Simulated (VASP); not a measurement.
## InAg3: energy above the fitted minimum against volume, fitted and tested on a withheld row

System: InAg3, 1 In and 3 Ag in the cell, space group Pm-3m. From the study “InAg3 with r2SCAN: from relaxation to properties”.

Method: Birch-Murnaghan fit, r2SCAN; plane waves and PAW (VASP 6.6.1). Spin-orbit coupling is left out, and with elements this heavy it would split and shift bands near the Fermi level. The k-sampling is coarse for a metal, so the Fermi level, pressures and the shape of the cell carry errors. No search among competing phases was made, and a listed structure need not be the one stable at ambient conditions. All values are for a static lattice at zero temperature.

Results; the value marked ? is withheld:

| volume (Å³/atom) | energy above the fitted minimum (eV/atom) |
| --- | --- |
| 17.185 | 0.02515 |
| 17.551 | 0.01125 |
| 17.917 | 0.00314 |
| 18.282 | 0.00005 |
| 18.648 | 0.00137 |
| 19.014 | 0.00644 |
| 19.379 | ? |

Fit the rows given and predict the energy above the fitted minimum at volume = 19.379 Å³/atom.

**Law.** Energy against volume follows the Birch–Murnaghan form, which is a polynomial in the Eulerian strain: third order, a cubic in t = (V/18.282)^(−2/3) − 1. In symbols, E = c0 + c1 t + c2 t² + c3 t³, with energy above the fitted minimum in eV/atom.

**Fit.** Least squares on 6 rows gives c0 = 6.5180e-5, c1 = 0.0595211, c2 = 12.1925 and c3 = 12.7569.

```csv
volume (Å³/atom),t,computed,fit,computed − fit
17.185,0.042116,0.02515,0.025152,-0.000002
17.551,0.027577,0.01125,0.011247,0.000003
17.917,0.013535,0.00314,0.003136,0.000004
18.282,0,0.00005,0.000065,-0.000015
18.648,-0.013128,0.00137,0.001356,0.000014
19.014,-0.025833,0.00644,0.006444,-0.000004
```

The slope vanishes at t = -0.00245, so the minimum lies at V = 18.282 × (1 + t)^(−3/2) = 18.35 Å³/atom. There B = V d²E/dV² = (4/9)(1 + t)² (d²E/dt²) / V = 93.4 GPa.

**Prediction.** At volume = 19.379 Å³/atom, t = -0.038104, so the law predicts 0.014794 eV/atom. The computed value is 0.01473 eV/atom, 0.000064 below the prediction. The row lies beyond the fitted rows, so this is an extrapolation. The miss is 7.2 times the rms residual of the fit, 0.000009.

Wall times in the study that this comes from, which may hold more runs than are used here (VASP, r2SCAN, InAg3, 4 atoms, cutoff 400 eV), all on 4 MPI ranks of Intel Xeon 6975P-C (Granite Rapids), shared host:

| run | k-mesh | runs | wall time |
| --- | --- | --- | --- |
| cell relaxation | 7×7×7 | 2 | 27 to 58 s each |
| SCF | 7×7×7 | 15 | 14 to 23 s each |
| SCF and bands | 7×7×7 | 1 | 65 s |
| SCF and DOS | 10×10×10 | 1 | 61 s |
| SCF and field gradients | 7×7×7 | 1 | 21 s |

[Lines on the potential files, build, host, timing and source positions are cut from VASP's logs without a mark.]

[Logs are printed without paths, hosts, clocks, repeated set-up lines and the standing remarks that a program may print on its own settings, such as how far it seeks lower states.]

[Hosts, paths, dates, database ids (printed as entryN), source tags and the programs' standing remarks are cut or masked in the printed files.]

[A measured line is paired with the nearest computed mode of its activity, which favours agreement.]

[In band tables of VASP the shares of atoms and orbitals are scaled to a sum of 1 inside the atoms' spheres.]
